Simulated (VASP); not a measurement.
# GdSi2Rh2 with LDA + U: from relaxation to properties, part 4 of 9

What structure and properties does LDA + U give GdSi2Rh2, and how near are they to the measured ones? The start is a computed cell from the Materials Project.

VASP 6.6.1; LDA, DFT+U (Gd f 7 eV, Rh d 4 eV), spin-polarised from a ferromagnetic start; plane waves and PAW (Gd, Si, Rh_pv).

Still holding for the runs below: The cell holds one magnetic atom, so no antiferromagnetic order fits into it. Experiment finds antiferromagnetic order in this phase (below 107 K, arxiv:1612.00781), so this ferromagnetic run describes another state. A U on the itinerant d states of such a compound is hard to justify; it moves the bands at the Fermi level and favours large moments.

So far, moment of the cell, from the last line of the log (μB): step 3 (relaxing cell and atoms (LDA + U)) 7.24. The relaxed cell has a = 3.984, c = 9.850 Å (conventional setting).

## 5. Single point with fields (LDA + U)

A single point on the relaxed cell gives a clean self-consistent state, with density, ELF and potential written out.

Contents of INCAR:

```
SYSTEM = GdSi2Rh2
PREC = Accurate
ENCUT = 450
EDIFF = 1E-06
NELM = 150
ISMEAR = 1
SIGMA = 0.2
LREAL = .FALSE.
ALGO = Normal
GGA = CA
NBANDS = 37
ISPIN = 2
MAGMOM = 7 0 0 0.6 0.6
LDAU = .TRUE.
LDAUTYPE = 2
LDAUL = 3 -1 2
LDAUU = 7 0 4
LDAUJ = 0 0 0
LDAUPRINT = 1
LASPH = .TRUE.
LMAXMIX = 6
AMIX = 0.2
BMIX = 1E-04
AMIX_MAG = 0.8
BMIX_MAG = 1E-04
LORBIT = 11
LWAVE = .FALSE.
LCHARG = .TRUE.
ISIF = 2
LELF = .TRUE.
LVHAR = .TRUE.
```

Contents of POSCAR:

```
GdSi2Rh2
1.0
   -1.9920775100      1.9920775100      4.9248211140
    1.9920775100     -1.9920775100      4.9248211140
    1.9920775100      1.9920775100     -4.9248211140
Gd Si Rh
1 2 2
Direct
    0.0000000000      0.0000000000      0.0000000000
    0.6239707304      0.6239707304      0.0000000000
    0.3760292696      0.3760292696      0.0000000000
    0.7500000000      0.2500000000      0.5000000000
    0.2500000000      0.7500000000      0.5000000000
```

Contents of KPOINTS:

```
Automatic mesh
0
Gamma
7 7 7
0 0 0
```

PAW data sets: Gd, Si and Rh_pv (PBE family, release 64).

Started as:

```
> mpirun -np 4 vasp_std
```

Log:

```text
[banner, memory and clock lines left out]
running    4 mpi-ranks, on    1 nodes
 distrk:  each k-point on    4 cores,    1 groups
 distr:  one band on    1 cores,    4 groups

 POSCAR found type information on POSCAR GdSiRh
 POSCAR found :  3 types and       5 ions
 [... a notice as in an earlier step ...]

 LDA part: xc-table for (Slater(with rela. corr.)+CA(PZ))
 , standard interpolation
|                                                                             |
|           W    W    AA    RRRRR   N    N  II  N    N   GGGG   !!!           |
|           W    W   A  A   R    R  NN   N  II  NN   N  G    G  !!!           |
|           W    W  A    A  R    R  N N  N  II  N N  N  G       !!!           |
|           W WW W  AAAAAA  RRRRR   N  N N  II  N  N N  G  GGG   !            |
|           WW  WW  A    A  R   R   N   NN  II  N   NN  G    G                |
|           W    W  A    A  R    R  N    N  II  N    N   GGGG   !!!           |
|                                                                             |
|     The number of bands has been changed from the values supplied in        |
|     The orbitals not found in the WAVECAR file will be initialized with     |
|     random numbers, which is usually adequate. For correlated               |
|     calculations, however, you should redo the groundstate calculation.     |
|     I found NBANDS = 37. Now, NBANDS = 40.                                  |
|                                                                             |

 POSCAR, INCAR and KPOINTS ok, starting setup
 FFT: planning ... GRIDC
 FFT: planning ... GRID_SOFT
 FFT: planning ... GRID
 WAVECAR not read
 entering main loop
       N       E                     dE             d eps       ncg     rms          rms(c)
DAV:   1     0.452084774722E+03    0.45208E+03   -0.24561E+04 10200   0.554E+03
DAV:   2     0.783461471374E+01   -0.44425E+03   -0.40620E+03  9912   0.808E+02
DAV:   3    -0.310187172396E+02   -0.38853E+02   -0.37806E+02  9880   0.145E+02
DAV:   4    -0.340999529244E+02   -0.30812E+01   -0.30644E+01 12568   0.272E+01
DAV:   5    -0.342486533832E+02   -0.14870E+00   -0.14861E+00 10936   0.727E+00    0.482E+01
DAV:   6    -0.385513476209E+02   -0.43027E+01   -0.64142E+00  9080   0.105E+02    0.391E+01
DAV:   7    -0.388320147826E+02   -0.28067E+00   -0.17938E+00 10752   0.279E+01    0.372E+01
DAV:   8    -0.388389937195E+02   -0.69789E-02   -0.32696E-01 11176   0.448E+00    0.281E+01
DAV:   9    -0.388474808129E+02   -0.84871E-02   -0.23035E-01 10480   0.559E+00    0.139E+01
DAV:  10    -0.388522040642E+02   -0.47233E-02   -0.87952E-02 10584   0.280E+00    0.307E+00
DAV:  11    -0.388529086672E+02   -0.70460E-03   -0.87442E-03 10752   0.834E-01    0.201E+00
DAV:  12    -0.388537685565E+02   -0.85989E-03   -0.13324E-03 10832   0.389E-01    0.150E+00
DAV:  13    -0.388537281746E+02    0.40382E-04   -0.18933E-03  9520   0.589E-01    0.427E-01
DAV:  14    -0.388537788748E+02   -0.50700E-04   -0.36691E-04 11560   0.240E-01    0.112E-01
DAV:  15    -0.388537721015E+02    0.67733E-05   -0.10215E-04 11328   0.796E-02    0.107E-01
DAV:  16    -0.388537809721E+02   -0.88707E-05   -0.30889E-05 10424   0.462E-02    0.333E-02
DAV:  17    -0.388537851894E+02   -0.42173E-05   -0.50059E-06  8272   0.155E-02    0.224E-02
DAV:  18    -0.388537870197E+02   -0.18302E-05   -0.12105E-06  5344   0.159E-02    0.179E-02
DAV:  19    -0.388537885794E+02   -0.15598E-05   -0.21080E-06  6608   0.120E-02    0.776E-03
DAV:  20    -0.388537891939E+02   -0.61447E-06   -0.62591E-07  4624   0.125E-02
   1 F= -.38853789E+02 E0= -.38852374E+02  d E =-.424635E-02  mag=     7.2445
```

The job ended after 2.2 min (4 MPI ranks of Intel Xeon Platinum 8259CL at 2.50GHz (Skylake/Cascade Lake), shared host; peak memory 0.8 GiB).

From OUTCAR (step 5):

```text
  LATTYP: Found a body centered tetragonal cell.
 ALAT       =     3.9841550200
 C/A-ratio  =     2.4722035610

The static configuration has the point symmetry D_4h.

 Found     40 irreducible k-points:

   k-points           NKPTS =     40   k-points in BZ     NKDIM =     40   number of bands    NBANDS=     40

   NELECT =      56.0000    total number of electrons

atom =   1  type =  1  l = 3

 onsite density matrix

spin component  1

  0.9902  0.0000  0.0002  0.0000 -0.0000 -0.0000 -0.0000
  0.0000  0.9905  0.0000  0.0000  0.0000  0.0000 -0.0000
  0.0002  0.0000  0.9908 -0.0000 -0.0000 -0.0000  0.0000
  0.0000  0.0000 -0.0000  0.9911  0.0000  0.0000  0.0000
 -0.0000  0.0000 -0.0000  0.0000  0.9908 -0.0000 -0.0002
 -0.0000  0.0000 -0.0000  0.0000 -0.0000  0.9910 -0.0000
 -0.0000 -0.0000  0.0000  0.0000 -0.0002 -0.0000  0.9902

spin component  2

  0.0027 -0.0000 -0.0006 -0.0000  0.0000  0.0000 -0.0000
 -0.0000  0.0030 -0.0000 -0.0000 -0.0000 -0.0000  0.0000
 -0.0006 -0.0000  0.0038  0.0000  0.0000  0.0000  0.0000
 -0.0000 -0.0000  0.0000  0.0030  0.0000 -0.0000  0.0000
  0.0000 -0.0000  0.0000  0.0000  0.0038  0.0000  0.0006
  0.0000 -0.0000  0.0000 -0.0000  0.0000  0.0045  0.0000
 -0.0000  0.0000  0.0000  0.0000  0.0006  0.0000  0.0027

 occupancies and eigenvectors

  o =  0.0025  v =  0.0000  0.0000  0.0000  0.0000  0.0000  0.0000  0.0000  0.9143 -0.0000  0.4051  0.0000 -0.0000 -0.0000  0.0000      0.0000  0.0000  0.0000  0.0000  0.0000  0.0000  0.0000  0.0000  0.0000  0.0000  0.0000  0.0000  0.0000  0.0000
  o =  0.0025  v =  0.0000  0.0000  0.0000  0.0000  0.0000  0.0000  0.0000  0.0000  0.0000  0.0000 -0.0000  0.4051  0.0000 -0.9143      0.0000  0.0000  0.0000  0.0000  0.0000  0.0000  0.0000  0.0000  0.0000  0.0000  0.0000  0.0000  0.0000  0.0000
  o =  0.0030  v =  0.0000  0.0000  0.0000  0.0000  0.0000  0.0000  0.0000  0.0000  1.0000 -0.0000  0.0000 -0.0000 -0.0000  0.0000      0.0000  0.0000  0.0000  0.0000  0.0000  0.0000  0.0000  0.0000  0.0000  0.0000  0.0000  0.0000  0.0000  0.0000
  o =  0.0030  v =  0.0000  0.0000  0.0000  0.0000  0.0000  0.0000  0.0000  0.0000  0.0000  0.0000 -1.0000 -0.0000 -0.0000  0.0000      0.0000  0.0000  0.0000  0.0000  0.0000  0.0000  0.0000  0.0000  0.0000  0.0000  0.0000  0.0000  0.0000  0.0000
  o =  0.0041  v =  0.0000  0.0000  0.0000  0.0000  0.0000  0.0000  0.0000  0.4051 -0.0000 -0.9143 -0.0000 -0.0005  0.0000 -0.0002      0.0000  0.0000  0.0000  0.0000  0.0000  0.0000  0.0000  0.0000  0.0000  0.0000  0.0000  0.0000  0.0000  0.0000
  o =  0.0041  v =  0.0000  0.0000  0.0000  0.0000  0.0000  0.0000  0.0000  0.0002  0.0000 -0.0005 -0.0000  0.9143  0.0000  0.4051      0.0000  0.0000  0.0000  0.0000  0.0000  0.0000  0.0000  0.0000  0.0000  0.0000  0.0000  0.0000  0.0000  0.0000
  o =  0.0045  v =  0.0000  0.0000  0.0000  0.0000  0.0000  0.0000  0.0000  0.0000 -0.0000 -0.0000  0.0000  0.0000 -1.0000  0.0000      0.0000  0.0000  0.0000  0.0000  0.0000  0.0000  0.0000  0.0000  0.0000  0.0000  0.0000  0.0000  0.0000  0.0000
  o =  0.9901  v =  0.0000  0.0000 -0.0000 -0.0000 -0.3191  0.0000 -0.9477  0.0000  0.0000  0.0000  0.0000  0.0000  0.0000  0.0000      0.0000  0.0000  0.0000  0.0000  0.0000  0.0000  0.0000  0.0000  0.0000  0.0000  0.0000  0.0000  0.0000  0.0000
  o =  0.9901  v = -0.9477  0.0000  0.3191  0.0000 -0.0000 -0.0000 -0.0000  0.0000  0.0000  0.0000  0.0000  0.0000  0.0000  0.0000      0.0000  0.0000  0.0000  0.0000  0.0000  0.0000  0.0000  0.0000  0.0000  0.0000  0.0000  0.0000  0.0000  0.0000
  o =  0.9905  v =  0.0000  1.0000 -0.0000  0.0000 -0.0000 -0.0000  0.0000  0.0000  0.0000  0.0000  0.0000  0.0000  0.0000  0.0000      0.0000  0.0000  0.0000  0.0000  0.0000  0.0000  0.0000  0.0000  0.0000  0.0000  0.0000  0.0000  0.0000  0.0000
  o =  0.9909  v = -0.3191 -0.0000 -0.9477 -0.0000  0.0000  0.0000  0.0000  0.0000  0.0000  0.0000  0.0000  0.0000  0.0000  0.0000      0.0000  0.0000  0.0000  0.0000  0.0000  0.0000  0.0000  0.0000  0.0000  0.0000  0.0000  0.0000  0.0000  0.0000
  o =  0.9909  v =  0.0000 -0.0000 -0.0000 -0.0000 -0.9477 -0.0000  0.3191  0.0000  0.0000  0.0000  0.0000  0.0000  0.0000  0.0000      0.0000  0.0000  0.0000  0.0000  0.0000  0.0000  0.0000  0.0000  0.0000  0.0000  0.0000  0.0000  0.0000  0.0000
  o =  0.9910  v =  0.0000 -0.0000 -0.0000  0.0000  0.0000 -1.0000 -0.0000  0.0000  0.0000  0.0000  0.0000  0.0000  0.0000  0.0000      0.0000  0.0000  0.0000  0.0000  0.0000  0.0000  0.0000  0.0000  0.0000  0.0000  0.0000  0.0000  0.0000  0.0000
  o =  0.9911  v =  0.0000 -0.0000 -0.0000  1.0000 -0.0000  0.0000 -0.0000  0.0000  0.0000  0.0000  0.0000  0.0000  0.0000  0.0000      0.0000  0.0000  0.0000  0.0000  0.0000  0.0000  0.0000  0.0000  0.0000  0.0000  0.0000  0.0000  0.0000  0.0000

atom =   4  type =  3  l = 2

 onsite density matrix

spin component  1

  0.6444  0.0000 -0.0000  0.0000  0.0000
  0.0000  0.7906  0.0000  0.0000 -0.0000
 -0.0000  0.0000  0.7324  0.0000 -0.0000
  0.0000  0.0000  0.0000  0.7906  0.0000
  0.0000 -0.0000 -0.0000  0.0000  0.8244

spin component  2

  0.6351 -0.0000 -0.0000 -0.0000  0.0000
 -0.0000  0.7879  0.0000  0.0000  0.0000
 -0.0000  0.0000  0.7363  0.0000 -0.0000
 -0.0000  0.0000  0.0000  0.7879  0.0000
  0.0000  0.0000 -0.0000  0.0000  0.8239

 occupancies and eigenvectors

[...]
o =  0.8239  v =  0.0000  0.0000  0.0000  0.0000  0.0000  0.0000 -0.0000  0.0000 -0.0000 -1.0000      0.0000  0.0000  0.0000  0.0000  0.0000  0.0000  0.0000  0.0000  0.0000  0.0000
  o =  0.8244  v =  0.0000  0.0000  0.0000  0.0000 -1.0000  0.0000  0.0000  0.0000  0.0000  0.0000      0.0000  0.0000  0.0000  0.0000  0.0000  0.0000  0.0000  0.0000  0.0000  0.0000

atom =   5  type =  3  l = 2

 onsite density matrix

spin component  1

  0.6444  0.0000 -0.0000 -0.0000  0.0000
  0.0000  0.7906  0.0000  0.0000 -0.0000
 -0.0000  0.0000  0.7324  0.0000  0.0000
 -0.0000  0.0000  0.0000  0.7906  0.0000
  0.0000 -0.0000  0.0000  0.0000  0.8244

spin component  2

  0.6351 -0.0000 -0.0000  0.0000  0.0000
 -0.0000  0.7879  0.0000  0.0000  0.0000
 -0.0000  0.0000  0.7363  0.0000  0.0000
  0.0000  0.0000  0.0000  0.7879  0.0000
  0.0000  0.0000  0.0000  0.0000  0.8239

 occupancies and eigenvectors

  o =  0.6351  v =  0.0000  0.0000  0.0000  0.0000  0.0000  1.0000  0.0000  0.0000  0.0000  0.0000      0.0000  0.0000  0.0000  0.0000  0.0000  0.0000  0.0000  0.0000  0.0000  0.0000
  o =  0.6444  v =  1.0000  0.0000  0.0000  0.0000  0.0000  0.0000  0.0000  0.0000  0.0000  0.0000      0.0000  0.0000  0.0000  0.0000  0.0000  0.0000  0.0000  0.0000  0.0000  0.0000
  o =  0.7324  v =  0.0000 -0.0000  1.0000  0.0000 -0.0000  0.0000  0.0000  0.0000  0.0000  0.0000      0.0000  0.0000  0.0000  0.0000  0.0000  0.0000  0.0000  0.0000  0.0000  0.0000
  o =  0.7363  v =  0.0000  0.0000  0.0000  0.0000  0.0000  0.0000  0.0000  1.0000  0.0000 -0.0000      0.0000  0.0000  0.0000  0.0000  0.0000  0.0000  0.0000  0.0000  0.0000  0.0000
  o =  0.7879  v =  0.0000  0.0000  0.0000  0.0000  0.0000  0.0000  0.2958 -0.0000  0.9552 -0.0000      0.0000  0.0000  0.0000  0.0000  0.0000  0.0000  0.0000  0.0000  0.0000  0.0000
  o =  0.7879  v =  0.0000  0.0000  0.0000  0.0000  0.0000  0.0000 -0.9552 -0.0000  0.2958 -0.0000      0.0000  0.0000  0.0000  0.0000  0.0000  0.0000  0.0000  0.0000  0.0000  0.0000
  o =  0.7906  v =  0.0000 -0.9354 -0.0000  0.3535  0.0000  0.0000  0.0000  0.0000  0.0000  0.0000      0.0000  0.0000  0.0000  0.0000  0.0000  0.0000  0.0000  0.0000  0.0000  0.0000
  o =  0.7906  v =  0.0000 -0.3535 -0.0000 -0.9354  0.0000  0.0000  0.0000  0.0000  0.0000  0.0000      0.0000  0.0000  0.0000  0.0000  0.0000  0.0000  0.0000  0.0000  0.0000  0.0000
  o =  0.8239  v =  0.0000  0.0000  0.0000  0.0000  0.0000  0.0000  0.0000 -0.0000 -0.0000 -1.0000      0.0000  0.0000  0.0000  0.0000  0.0000  0.0000  0.0000  0.0000  0.0000  0.0000
  o =  0.8244  v =  0.0000 -0.0000 -0.0000 -0.0000 -1.0000  0.0000  0.0000  0.0000  0.0000  0.0000      0.0000  0.0000  0.0000  0.0000  0.0000  0.0000  0.0000  0.0000  0.0000  0.0000

 E-fermi :   8.8936

 spin component 1
 k-point     1 :       0.0000    0.0000    0.0000
  band No.  band energies     occupation
    ...
     28       6.8951      1.00000
     29       6.9421      1.00000
     30       7.8802      1.00000
     31       7.8802      1.00000
     32       8.0451      1.00000
     33       8.9906      0.13835
     34      11.3044     -0.00000
     35      11.3044     -0.00000
     36      11.5037     -0.00000
     37      12.8870     -0.00000
    ...

 k-point     2 :       0.1429    0.0000    0.0000
  band No.  band energies     occupation
    ...
     28       6.7373      1.00000
     29       7.0953      1.00000
     30       7.4307      1.00000
     31       7.6633      1.00000
     32       8.1331      1.00000
     33       9.3460     -0.00314
     34      10.1683     -0.00000
     35      10.9274     -0.00000
     36      13.0546      0.00000
     37      13.2514      0.00000
    ...

 k-point     3 :       0.2857    0.0000    0.0000
  band No.  band energies     occupation
    ...
     28       6.5213      1.00000
     29       6.6441      1.00000
     30       6.7895      1.00000
     31       7.3411      1.00000
     32       8.7674      0.93350
     33       9.0296      0.04726
     34      10.4756     -0.00000
     35      11.1523     -0.00000
     36      13.1021      0.00000
     37      13.6350      0.00000
    ...

 k-point     4 :       0.4286    0.0000    0.0000
  band No.  band energies     occupation
    ...
     28       5.8351      1.00000
     29       5.8573      1.00000
     30       6.4830      1.00000
     31       7.1298      1.00000
     32       8.6064      1.03038
     33      10.1533     -0.00000
     34      11.4849     -0.00000
     35      11.5591     -0.00000
     36      12.6540     -0.00000
     37      13.2227      0.00000
    ...

  Total       -0.0068071     -0.0068071     -0.0495242      0.0000000      0.0000000      0.0000000
  in kB       -0.1395116     -0.1395116     -1.0149987      0.0000000      0.0000000      0.0000000
  external PRESSURE =      -0.4313406 kB  Pullay stress =       0.0000000 kB

 POSITION                                       TOTAL-FORCE (eV/Angst)
 -----------------------------------------------------------------------------------
      0.00000      0.00000      0.00000        -0.000000     -0.000000     -0.000000
      0.00000      0.00000      6.14589        -0.000000     -0.000000     -0.009726
      0.00000      0.00000      3.70375         0.000000      0.000000      0.009726
     -0.00000      1.99208      2.46241        -0.000000     -0.000000     -0.000000
      1.99208     -0.00000      2.46241        -0.000000     -0.000000      0.000000
 -----------------------------------------------------------------------------------
    total drift:                                0.000000     -0.000000     -0.000000

  FREE ENERGIE OF THE ION-ELECTRON SYSTEM (eV)
  ---------------------------------------------------
  free  energy   TOTEN  =       -38.8537891939 eV

  energy  without entropy=      -38.8495428442  energy(sigma->0) =      -38.85237374

 magnetization (x)
# of ion       s       p       d       f       tot
--------------------------------------------------
    1       -0.002  -0.060   0.093   6.906   6.936
    2       -0.004  -0.000   0.000   0.000  -0.004
    3       -0.004  -0.000   0.000   0.000  -0.004
    4       -0.002   0.001   0.011   0.000   0.010
    5       -0.002   0.001   0.011   0.000   0.010
--------------------------------------------------
tot         -0.014  -0.059   0.115   6.906   6.949

[... 5 parts as in an earlier step ...]

[... 11 further parts left out ...]
```

With spin, VASP writes an ELF for each channel.

This step gave:

```
SCF cycles : 20
bands      : 40
pressure   : -0.04313 GPa
```

Valence electrons inside each PAW sphere by angular momentum. Sphere charges, by row:

```
atom  s (e)  p (e)  d (e)  f (e)  tot (e)
 Gd1  2.028  5.597  0.592  6.952    15.17
 Si2  0.757  0.911      0      0    1.669
 Si3  0.757  0.911      0      0    1.669
 Rh4  0.389  6.356  7.492      0    14.24
 Rh5  0.389  6.356  7.492      0    14.24
```

Spin density in the ac plane of the conventional cell at fractional y = 0.000, with atoms of Gd and Si and Rh within 0.2 Å of it.

Ten even steps from '_' (0 e/Å³) to '@' (12 e/Å³), each cell a mean:
```
##==..__________________::**
..__________________________
____________________________
____________________________
____________________________
____________________________
____________________________
____________________________
____________________________
____________________________
____________________________
____________________________
____________________________
____________________________
____________________________
____________________________
____________________________
____________________________
____________________________
____________________________
____________________________
____________________________
--..______________________::
@@**..__________________--%%
```
Columns run along a (4.0 Å), rows up along c (9.8 Å), edges of the conventional cell, whose origin can differ from the input's. Atoms in or near the plane, at fractional coordinates: Gd at (0.00, 0.00), Si at (0.00, 0.62), Si at (0.00, 0.38), Rh at (0.50, 0.75), Rh at (0.50, 0.25).

Electrostatic potential energy in the ac plane of the conventional cell at fractional y = 0.000, with atoms of Gd and Si and Rh within 0.2 Å of it. With pseudopotentials it is smooth inside the atoms' cores, unlike the true potential.

Values in eV, 24 rows by 14 columns, each cell a mean:
```
-16 -15 -14 -12  -6  -1   2   2   1  -2  -9 -14 -15 -16
-14 -14 -12  -8  -2   1   2   2   2   0  -5 -10 -13 -14
 -9  -8  -5  -2   0   1   1   1   1   1  -1  -3  -6  -8
 -1   0   0   0  -2  -8 -15 -17 -12  -5   0   0   0   0
  2   2   1  -1 -16 -36 -50 -53 -45 -28  -8   0   2   2
  1   1   0  -6 -31 -54 -68 -71 -63 -46 -19  -2   0   1
 -9  -6  -4  -6 -27 -50 -63 -67 -59 -41 -16  -4  -5  -8
-56 -42 -19  -7 -10 -24 -36 -39 -32 -18  -7 -10 -28 -50
-75 -71 -42 -10  -3  -2  -5  -6  -4  -2  -5 -20 -57 -75
-74 -66 -35  -8  -1   1   2   2   2   1  -3 -16 -49 -72
-35 -24 -11  -3   1   2   2   2   2   2  -1  -5 -16 -30
 -6  -5  -2   0   2   2   2   2   2   2   1  -1  -3  -6
-12  -9  -4  -1   1   2   2   2   2   2   1  -2  -6 -10
-57 -44 -19  -5   0   2   2   2   2   1  -2  -9 -29 -52
-75 -72 -42 -10  -2   1   1   1   1   0  -4 -20 -57 -75
-73 -65 -34  -9  -4  -8 -15 -17 -13  -6  -5 -16 -48 -71
-33 -23 -10  -6 -17 -36 -50 -53 -45 -29 -10  -7 -15 -28
 -3  -2  -2  -7 -31 -54 -68 -71 -63 -46 -19  -3  -2  -3
  2   2   1  -4 -26 -49 -63 -67 -59 -41 -15  -1   1   2
  2   2   1   0  -8 -24 -36 -39 -32 -17  -3   1   1   2
 -3  -3  -1   0   0  -2  -5  -6  -3  -1   0   0  -2  -3
-12 -11  -8  -4  -1   1   2   2   2   1  -2  -6 -10 -12
-15 -15 -14 -10  -4   0   2   2   1  -1  -6 -12 -14 -15
-17 -16 -15 -13  -6  -1   2   2   1  -3  -9 -14 -15 -16
```
Columns run along a (4.0 Å; values clipped at the 3rd and 97th percentile), rows up along c (9.8 Å), edges of the conventional cell, whose origin can differ from the input's. Atoms in or near the plane, at fractional coordinates: Gd at (0.00, 0.00), Si at (0.00, 0.62), Si at (0.00, 0.38), Rh at (0.50, 0.75), Rh at (0.50, 0.25).

(Part 4 of 9 ends here.)

[Lines on the potential files, build, host, timing and source positions are cut from VASP's logs without a mark.]

[Logs are printed without paths, hosts, clocks, repeated set-up lines and the standing remarks that a program may print on its own settings, such as how far it seeks lower states.]

[Hosts, paths, dates, database ids (printed as entryN), source tags and the programs' standing remarks are cut or masked in the printed files.]

[A measured line is paired with the nearest computed mode of its activity, which favours agreement.]

[In band tables of VASP the shares of atoms and orbitals are scaled to a sum of 1 inside the atoms' spheres.]
